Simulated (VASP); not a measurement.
Write the native input for VASP 6.6.1 that does the following.

```
Task                   : single point
Functional             : PBE
Potentials or basis    : VASP PAW PBE potentials, release 64 (H, Si, Ga_d, Ca_sv)
Cutoff                 : 520 eV
k mesh                 : 2 × 2 × 3
Occupations            : fermi-dirac, width 0.05 eV
Spin                   : no spin polarisation
Dipole correction      : no
Further INCAR settings : LREAL = Auto; ALGO = Fast; EDIFF = 1e-06; NBANDS = 68
```

The structure of Ca4Ga4Si4H3 (a cell with a defect) lies in POSCAR:

```
Ca4Ga4Si4H3
1.0
    8.1659976100      0.0000020800      0.0000000000
   -4.0829980000      7.0719618400      0.0000000000
    0.0000000000      0.0000000000      4.7533670000
H Si Ga Ca
3 4 4 4
Direct
    0.3367863166      0.1649785909      0.9271960276
    0.3368043041      0.6727321791      0.9272269530
    0.8291158805      0.1649969700      0.9272505153
    0.1675859995      0.3342428459      0.4535206307
    0.1639382935      0.8324162081      0.4343340205
    0.6693904179      0.3378518807      0.4343241328
    0.6693960531      0.8324169079      0.4344009204
    0.3356387924      0.1661665219      0.5524986815
    0.3356347042      0.6703795084      0.5525092003
    0.8314545564      0.1661717494      0.5525262409
    0.8342387377      0.6675466259      0.5740480379
    0.0034845818      0.0060539061      0.0033500464
    0.0034874203      0.4983167433      0.0033996954
    0.5009185165      0.0009075216     -0.0014141555
    0.4957445629      0.4983325771      0.0033462596
```

The input as run:

INCAR

```
SYSTEM = Ca4Ga4Si4H3
  ALGO = Fast
  EDIFF = 1E-6
  ENCUT = 520
  GGA = PE
  ISIF = 2
  ISMEAR = -1
  LASPH = .TRUE.
  LCHARG = .FALSE.
  LREAL = Auto
  LWAVE = .FALSE.
  NBANDS = 68
  NELM = 60
  PREC = Accurate
  SIGMA = 0.05
```

KPOINTS

```
k-points
0
G
  2 2 3
  0 0 0
```

Potentials or basis: VASP PAW PBE potentials, release 64 (H, Si, Ga_d, Ca_sv).

Run with:

```bash
$ cat potpaw_PBE.64/H/POTCAR potpaw_PBE.64/Si/POTCAR potpaw_PBE.64/Ga_d/POTCAR potpaw_PBE.64/Ca_sv/POTCAR > POTCAR
$ mpirun -np 1 vasp_std > vasp.out
```

Results of the run:

```yaml
Pressure: 0.2 GPa
Largest_force: 0.006 eV/Å
Band_gap_on_the_k_mesh: none (metal or under the smearing width)
```

Caveat: the k mesh is coarse (spacing up to 0.44 Å⁻¹), so the values aren't converged.

Wall time 8.4 min on 1 thread of Intel(R) Xeon(R) Platinum 8488C (Sapphire Rapids), with other jobs on the host, peak memory 0.42 GiB.
